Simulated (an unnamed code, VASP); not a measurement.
# Cross-check of Ge (Germanium) between VASP and the unnamed code, part 2 of 2

Aim: how closely do two programs agree when they are given the same cell, functional and k mesh? The cell is taken from a series of runs on this material, whose earlier steps may have relaxed, scaled, displaced or heated it; both programs get it as it stands.

VASP 6.6.1 and the unnamed code.

So far: Set-up; VASP: zone-centre phonons, r2SCAN.

## Step 2: VASP: zone-centre phonons, r2SCAN (continued)

Level of this step: r2SCAN; plane waves and PAW (Ge_d) (VASP).

Numbers of over 12 decimals in the logs are rounded to 6 here.

From OUTCAR (step 2):

```text
ion  position               nearest neighbor table
   1  0.500  0.500  0.500-   2 2.47   2 2.47   2 2.47   2 2.47
   2  0.750  0.750  0.750-   1 2.47   1 2.47   1 2.47   1 2.47

  LATTYP: Found a face centered cubic cell.
 ALAT       =     5.7114176966

 Subroutine GETGRP returns: Found 12 space group operations
 (whereof  6 operations were pure point group operations)

The static configuration has the point symmetry C_3v.
 The point group associated with its full space group is D_3d.

   k-points           NKPTS =   1728   k-points in BZ     NKDIM =   1728   number of bands    NBANDS=     20

   dimension x,y,z NGX =    32 NGY =   32 NGZ =   32
   dimension x,y,z NGXF=    64 NGYF=   64 NGZF=   64

   ENCUT  =  550.0 eV  40.42 Ry    6.36 a.u.   7.72  7.72  7.72*2*pi/ulx,y,z

   NELECT =      28.0000    total number of electrons

 k-points in reciprocal lattice and weights: Points of the shifted mesh
   0.04166667  0.04166667  0.04166667       0.001
   0.04166667  0.04166667  0.12500000       0.001
   0.04166667  0.04166667  0.20833333       0.001
   0.04166667  0.04166667  0.29166667       0.001
   0.04166667  0.04166667  0.37500000       0.001
   0.04166667  0.04166667  0.45833333       0.001
   0.04166667  0.04166667  0.54166667       0.001
   0.04166667  0.04166667  0.62500000       0.001
   0.04166667  0.04166667  0.70833333       0.001
[...]
0.95833333  0.95833333  0.87500000       0.001
   0.95833333  0.95833333  0.95833333       0.001

 average (electrostatic) potential at core
       1 -79.6970       2 -79.6970

 E-fermi :   4.6857

 k-point     1 :       0.0417    0.0417    0.0417
  band No.  band energies     occupation
    ...
     10     -20.6709      2.00000
     11      -8.5368      2.00000
     12       3.8464      2.00000
     13       4.4090      2.00000
     14       4.5052      2.00000
     15       5.2441      0.00000
     16       7.2507      0.00000
     17       7.3063      0.00000
     18       7.3448      0.00000
     19      11.6214      0.00000
    ...

 k-point     2 :       0.0417    0.0417    0.1250
  band No.  band energies     occupation
    ...
     10     -20.6630      2.00000
     11      -8.4210      2.00000
     12       2.5919      2.00000
     13       4.0210      2.00000
     14       4.4048      2.00000
     15       5.8381      0.00000
     16       7.4142      0.00000
     17       7.5116      0.00000
     18       8.0521      0.00000
     19      12.1731      0.00000
    ...

 k-point     3 :       0.0417    0.0417    0.2083
  band No.  band energies     occupation
    ...
     10     -20.6554      2.00000
     11      -8.1356      2.00000
     12       0.9839      2.00000
     13       3.5836      2.00000
     14       4.0711      2.00000
     15       5.8180      0.00000
     16       7.8586      0.00000
     17       8.1081      0.00000
     18       9.2503      0.00000
     19      12.9094      0.00000
    ...

  Total       -0.3406994     -0.3382134     -0.3382134     -0.0008667     -0.1152878     -0.0008667
  in kB      -11.7195301    -11.6340153    -11.6340153     -0.0298139     -3.9657195     -0.0298136
  external PRESSURE =     -11.6625202 kB  Pullay stress =       0.0000000 kB

  energy-cutoff  :      550.00
  volume of cell :       46.58
      direct lattice vectors                 reciprocal lattice vectors
     0.000000000  2.855708848  2.855708848    -0.175087877  0.175087877  0.175087877
     2.855708848  0.000000000  2.855708848     0.175087877 -0.175087877  0.175087877
     2.855708848  2.855708848  0.000000000     0.175087877  0.175087877 -0.175087877

 POSITION                                       TOTAL-FORCE (eV/Angst)
 -----------------------------------------------------------------------------------
      2.84062      2.85562      2.85562         0.168214     -0.000502     -0.000502
      4.28366      4.28366      4.28366        -0.168214      0.000502      0.000502
 -----------------------------------------------------------------------------------
    total drift:                                0.000138      0.000002      0.000002

  FREE ENERGIE OF THE ION-ELECTRON SYSTEM (eV)
  ---------------------------------------------------
  free  energy   TOTEN  =       -27.7419127231 eV

  energy  without entropy=      -27.7419127231  energy(sigma->0) =      -27.74191272

 Eigenvectors and eigenvalues of the dynamical matrix
 ----------------------------------------------------

   1 f  =    8.703033 THz    54.682767 2PiTHz  290.301924 cm-1    35.992835 meV
             X         Y         Z           dx          dy          dz
      2.855617  2.855617  2.855617    -0.408248   -0.408248   -0.408248
      4.283655  4.283655  4.283655     0.408248    0.408248    0.408248

   2 f  =    8.702875 THz    54.681778 2PiTHz  290.296669 cm-1    35.992184 meV
             X         Y         Z           dx          dy          dz
      2.855617  2.855617  2.855617    -0.554293    0.137255    0.417038
      4.283655  4.283655  4.283655     0.554293   -0.137255   -0.417038

   3 f  =    8.702875 THz    54.681778 2PiTHz  290.296669 cm-1    35.992184 meV
             X         Y         Z           dx          dy          dz
      2.855617  2.855617  2.855617    -0.161532    0.560798   -0.399265
      4.283655  4.283655  4.283655     0.161532   -0.560798    0.399265

   4 f  =    0.000000 THz     0.000001 2PiTHz    0.000006 cm-1     0.000001 meV
             X         Y         Z           dx          dy          dz
      2.855617  2.855617  2.855617    -0.009872    0.144386   -0.692138
      4.283655  4.283655  4.283655    -0.009872    0.144386   -0.692138

   5 f/i=    0.000000 THz     0.000000 2PiTHz    0.000002 cm-1     0.000000 meV
             X         Y         Z           dx          dy          dz
      2.855617  2.855617  2.855617    -0.263578    0.641556    0.137594
      4.283655  4.283655  4.283655    -0.263578    0.641556    0.137594

   6 f/i=    0.000000 THz     0.000001 2PiTHz    0.000003 cm-1     0.000000 meV
             X         Y         Z           dx          dy          dz
      2.855617  2.855617  2.855617     0.656071    0.259919    0.044864
      4.283655  4.283655  4.283655     0.656071    0.259919    0.044864

 ELASTIC MODULI CONTR FROM IONIC RELAXATION (kBar)
 Direction    XX          YY          ZZ          XY          YZ          ZX
 --------------------------------------------------------------------------------
 XX          -0.0183     -0.0136     -0.0136      0.6443      1.5608      0.6443
 YY          -0.0136     -0.0183     -0.0136      0.6443      0.6443      1.5608
 ZZ          -0.0136     -0.0136     -0.0183      1.5608      0.6443      0.6443
 XY           0.6443      0.6443      1.5608   -177.9779     -0.0900     -0.0900
 YZ           1.5608      0.6443      0.6443     -0.0900   -177.9779     -0.0900
 ZX           0.6443      1.5608      0.6443     -0.0900     -0.0900   -177.9779
 --------------------------------------------------------------------------------

 total charge
# of ion       s       p       d       tot
------------------------------------------
    1        1.106   1.262  10.018  12.387
    2        1.106   1.262  10.018  12.387
--------------------------------------------------
tot          2.213   2.524  20.037  24.773

[... 3 further parts left out ...]
```

CONTCAR:

```
Ge
   1.00000000000000
     0.0000000000000000    2.8557088482999999    2.8557088482999999
     2.8557088482999999    0.0000000000000000    2.8557088482999999
     2.8557088482999999    2.8557088482999999    0.0000000000000000
  Ge
     2
Direct
     0.5026102192572136    0.4973575829427904    0.4973575829427904
     0.7500160988999980    0.7500160988999980    0.7500160988999980
```

Levels, forces or a CONTCAR printed for this step are those of its last displaced cell, not of the structure at rest.

## Step 3: unnamed code: zone-centre phonons, r2SCAN

The unnamed code runs on its PAW soft_1 files.

The same cell, functional, mesh and smearing now go to the unnamed code, which takes its cutoff from its data sets.

Input file input.yaml:

```yaml
crystal:
  lattice:
    - [0.0, 2.8557088483, 2.8557088483]
    - [2.8557088483, 0.0, 2.8557088483]
    - [2.8557088483, 2.8557088483, 0.0]
  atoms:
    - { symbol: Ge, position: [0.4999839011, 0.4999839011, 0.4999839011] }
    - { symbol: Ge, position: [0.7500160989, 0.7500160989, 0.7500160989] }
kpoints:
  mp_grid: { grid: [12, 12, 12], shift: [0.5, 0.5, 0.5] }
hamiltonian:
  xc: r2scan
  pseudopotentials: { kind: paw, paw: { folder: soft_1 } }
scf:
  occupations: { method: gaussian, width: 0.02 }
output:
  eigenvalues: true
phonons:
  method: dfpt
```

On the command line:

```bash
dft run input.yaml --threads 4 --pin off --max-ram 10240MiB --backend cpu --events-out ev --progress --plain --runs-dir out
```

The log of the run:

```text
Engine: dft, x86_64-unknown-linux-gnu
Pseudopotentials: kind: paw
Pseudopotential: Ge, paw, valence charge 14, recommended cutoff 500 eV (meta_gga), soft_1/Ge.paw
Functional definition: r2SCAN
  parameter k0 = 0.174
  parameter k1 = 0.065
  parameter a1 = 4.9479
  exchange = r2scan_x(k0 = k0, k1 = k1, a1 = a1)
  correlation = r2scan_c
Crystal: 2 atoms, lattice volume = 46.577 Å³
Basis set: ecut = 500 eV, 1243 PW (Γ), exchange–correlation on 160×160×160 points (125 copies of the dense FFT grid, shifted against one another)
Bands: 18, of which v1, the nominal top of the filled ones, is band 14 counted from 1 (13 counted from 0)
Symmetry: 12 space group operations
k-points: 468 of 1728 (irreducible under 2 space group operations, time reversal used)
Non-local potential: Ge, projectors of the file, l = 0: 2, l = 1: 2, l = 2: 3, l = 3: 1
PAW form: soft (Blöchl's): semilocal exchange-correlation on the pseudo side does not see the compensation charge
PAW frozen core: Ge, regenerated for the run's functional (the file was generated under x = pbe(κ = 0.804, μ = 0.219515), c = pbe(β = 0.066725))
PAW one-centre angular grid: Ge, 590 points (default); XC on 160 Gauss nodes
Initial density: superposition of atomic densities (chi_scale 0.1, normalization cell)
Initial wavefunctions: pseudopotential atomic-orbital guess
Functional: x = r2scan, c = r2scan; τ floored in thin density (d = 2e-4 eV/Å³)
iter 1 solved again at ethr=1.63e-3 eV; its pass at ethr=3.10e-3 eV (dr2=4.58e-1 eV) is discarded
SCF iter   1: F=—  HF=-8605.761384 eV  |F-HF|=—  |Δ(HF+E_count)|=         —  Δρ=3.64e-2  dr2=4.62e-1  dr2_τ=4.09e-3  ethr=1.63e-3  ⟨swp⟩=1.0  Hψ=51099  notcnv=0
preconditioner: auto → none  [insulator: Δε(μ)=0.357 eV  Ē_g=24.214 eV  σ=0.020 eV  W_gap=1.00  n_scr=14 (ndim 8)  ℏωp=28.8 eV  f_vac=0.000  D(μ)=0.00/eV (n_scr^D=0)  ε∞_Penn≈2.4]
SCF iter   2: F=—  HF=-8605.799599 eV  |F-HF|=—  |Δ(HF+E_count)|=   3.82e-2  Δρ=1.85e-2  dr2=9.90e-2  dr2_τ=6.71e-4  ethr=1.63e-3  ⟨swp⟩=2.1  Hψ=10351  notcnv=0
SCF iter   3: F=—  HF=-8605.829317 eV  |F-HF|=—  |Δ(HF+E_count)|=   2.97e-2  Δρ=2.89e-3  dr2=1.76e-3  dr2_τ=3.19e-5  ethr=3.54e-4  ⟨swp⟩=3.1  Hψ=16897  notcnv=0
SCF iter   4: F=—  HF=-8605.827464 eV  |F-HF|=—  |Δ(HF+E_count)|=   1.85e-3  Δρ=5.79e-4  dr2=5.64e-5  dr2_τ=8.66e-7  ethr=6.29e-6  ⟨swp⟩=2.1  Hψ=16905  notcnv=0
SCF iter   5: F=—  HF=-8605.827498 eV  |F-HF|=—  |Δ(HF+E_count)|=   3.38e-5  Δρ=1.19e-4  dr2=2.89e-6  dr2_τ=4.96e-8  ethr=2.01e-7  ⟨swp⟩=2.0  Hψ=14976  notcnv=0
SCF iter   6: F=—  HF=-8605.827500 eV  |F-HF|=—  |Δ(HF+E_count)|=   2.03e-6  Δρ=3.66e-6  dr2=2.23e-9  dr2_τ=7.61e-11  ethr=1.03e-8  ⟨swp⟩=2.0  Hψ=14976  notcnv=0
SCF iter   7: F=—  HF=-8605.827500 eV  |F-HF|=—  |Δ(HF+E_count)|=   3.69e-9  Δρ=5.91e-7  dr2=5.76e-11  dr2_τ=2.20e-12  ethr=7.95e-12  ⟨swp⟩=3.0  Hψ=14980  notcnv=0
SCF iter   8: F=-8605.827500 eV  HF=-8605.827500 eV  |F-HF|=7.28e-12  |Δ(HF+E_count)|=  8.91e-11  Δρ=5.82e-8  dr2=1.63e-12  dr2_τ=3.48e-14  ethr=1.00e-12  ⟨swp⟩=6.5  Hψ=36945  notcnv=0
SCF 1 converged in 8 iterations: F = -8605.827500 eV  dr2 = 1.63e-12
  greatest PAW one-centre occupation: 0.998 electrons in one spin orbital (limit 2), on the Ge atom at site 1 (counted from 0), in its partial waves of l = 2
DFPT response loops at Γ: preconditioner auto → none (the input reference at scf.mixing.eps_inf says where Resta's filter doesn't serve); β = 0.50; Broyden in place of MSR1
SCF converged after 8 iterations
Free energy (F): -8605.827500 eV
Harris-Foulkes:  -8605.827500 eV  (|F-HF|=7.28e-12)
Internal energy: -8605.827500 eV  (E = F + TS)
E sigma→0 (E₀):  -8605.827500 eV
Fermi energy:    8.143557 eV
--- Per-component energies (eV) ---
  E_band       = -327.975838
  E_kinetic    = 184.267604
  E_local      = -4542.955782  (includes V_loc(G=0)·N_el)
  E_nonlocal   = 436.395117
  E_hartree    = 2164.422060
  E_xc         = -131.454948
  E_vxc        = -136.270998  (∫ρ·V_xc dr)
  E_paw        = -4052.412221  (= ΣΔE_a)
  E_vpaw       = -605.411698  (= ΣTr[D̂ρ^β])
  E_aug_tail   = -0.000010  (compensation charges beyond the density's cutoff)
  E_vtau       = 7.155837  (kinetic-family band-sum trace: ∫τ·v_τ [+ j·A + Jᵃ·Aᵃ] dr)
  E_ewald      = -2661.917798
  E_core_change = -2.171521  (= ΣΔE_core)
  E_smearing   = -0.000000  (= −TS)
  E_closure    = 0.000000  (closes the sum)
  Σ components = -8605.827500   (vs F -8605.827500, Δ=0.00e0)
--- Band table (eV; the first three rows and the last of 468) ---
  k-point 0: bands = [... 10 lower, -5.0807, 7.2789, 7.9275, 7.9275, 8.6997, 10.7512, 10.7512, 10.7793]
  k-point 1: bands = [... 10 lower, -4.9652, 6.0678, 7.4571, 7.8488, 9.3003, 10.8752, 10.9874, 11.5057]
  k-point 2: bands = [... 10 lower, -4.6809, 4.4660, 7.0134, 7.5228, 9.2645, 11.3080, 11.5871, 12.7164]
  k-point 467: bands = [... 10 lower, -2.9683, 0.2621, 6.3087, 6.4920, 8.5886, 11.9113, 12.0541, 15.7180]
--- Phonons (Γ-DFPT): 1 representative perturbation + reference, on 468 of 1728 k-points (Σ response iterations 5) ---
  k mesh reduced under 2 symmetry operations, with k and −k counted as one. Each operation leaves every solved perturbation unchanged. A smaller set is not considered because the functional reads the kinetic-energy density
  ASR residual: 7.517e-6 → 0.000e0 eV/Å²; symmetrization residual: 1.904e-12 eV/Å²
  ASR residual per site (eV/Å²): 7.52e-6 7.52e-6
  Γ frequencies (cm⁻¹): 0.00 0.00 0.00 289.88 289.88 289.90
  non-analytic LO–TO correction: not included (Born effective charges unavailable; polar crystals: no LO–TO splitting at Γ)
```

Run time: 33 s. Hardware: 4 threads of Intel Xeon 6975P-C (Granite Rapids), shared host; peak memory 2.3 GiB.

The column dr2 measures how far the density is from self-consistency, as an energy; F and HF (Harris–Foulkes) agree once it is small.

## Step 4: Side by side

Known differences besides the potentials themselves: VASP keeps PBE cores, the unnamed code makes them for the functional; the cutoff is 500 eV in the unnamed code and 550 eV in VASP; VASP uses finite displacements, the unnamed code perturbation theory. Total energies have different zeros and are not compared.

Both answers:

| quantity | unnamed code | VASP | difference |
| --- | --- | --- | --- |
| optical mode 1 to 3 (cm⁻¹) | 289.9 | 290.3 | -0.14 % |

Modes are paired by rising frequency, not by their patterns, so a pair may set unlike modes beside each other; they are those without the splitting of longitudinal modes.

## Step 5: Outcome

- r.m.s. difference of the optical zone-centre modes, each program's sorted by frequency (zone-centre phonons, r2SCAN): 0.41 cm⁻¹

The r.m.s. difference of the optical zone-centre modes, each program's sorted by frequency is 0.41 cm⁻¹ (zone-centre phonons, r2SCAN). How closely two codes agree says nothing of how well the functional describes the real material.

[Lines on the potential files, build, host, timing and source positions are cut from VASP's logs without a mark.]

[Logs are printed without paths, hosts, clocks, repeated set-up lines and the standing remarks that a program may print on its own settings, such as how far it seeks lower states.]

[Hosts, paths, dates, database ids (printed as entryN), source tags and the programs' standing remarks are cut or masked in the printed files.]

[VASP runs that did not converge can be left out without a line of their own.]
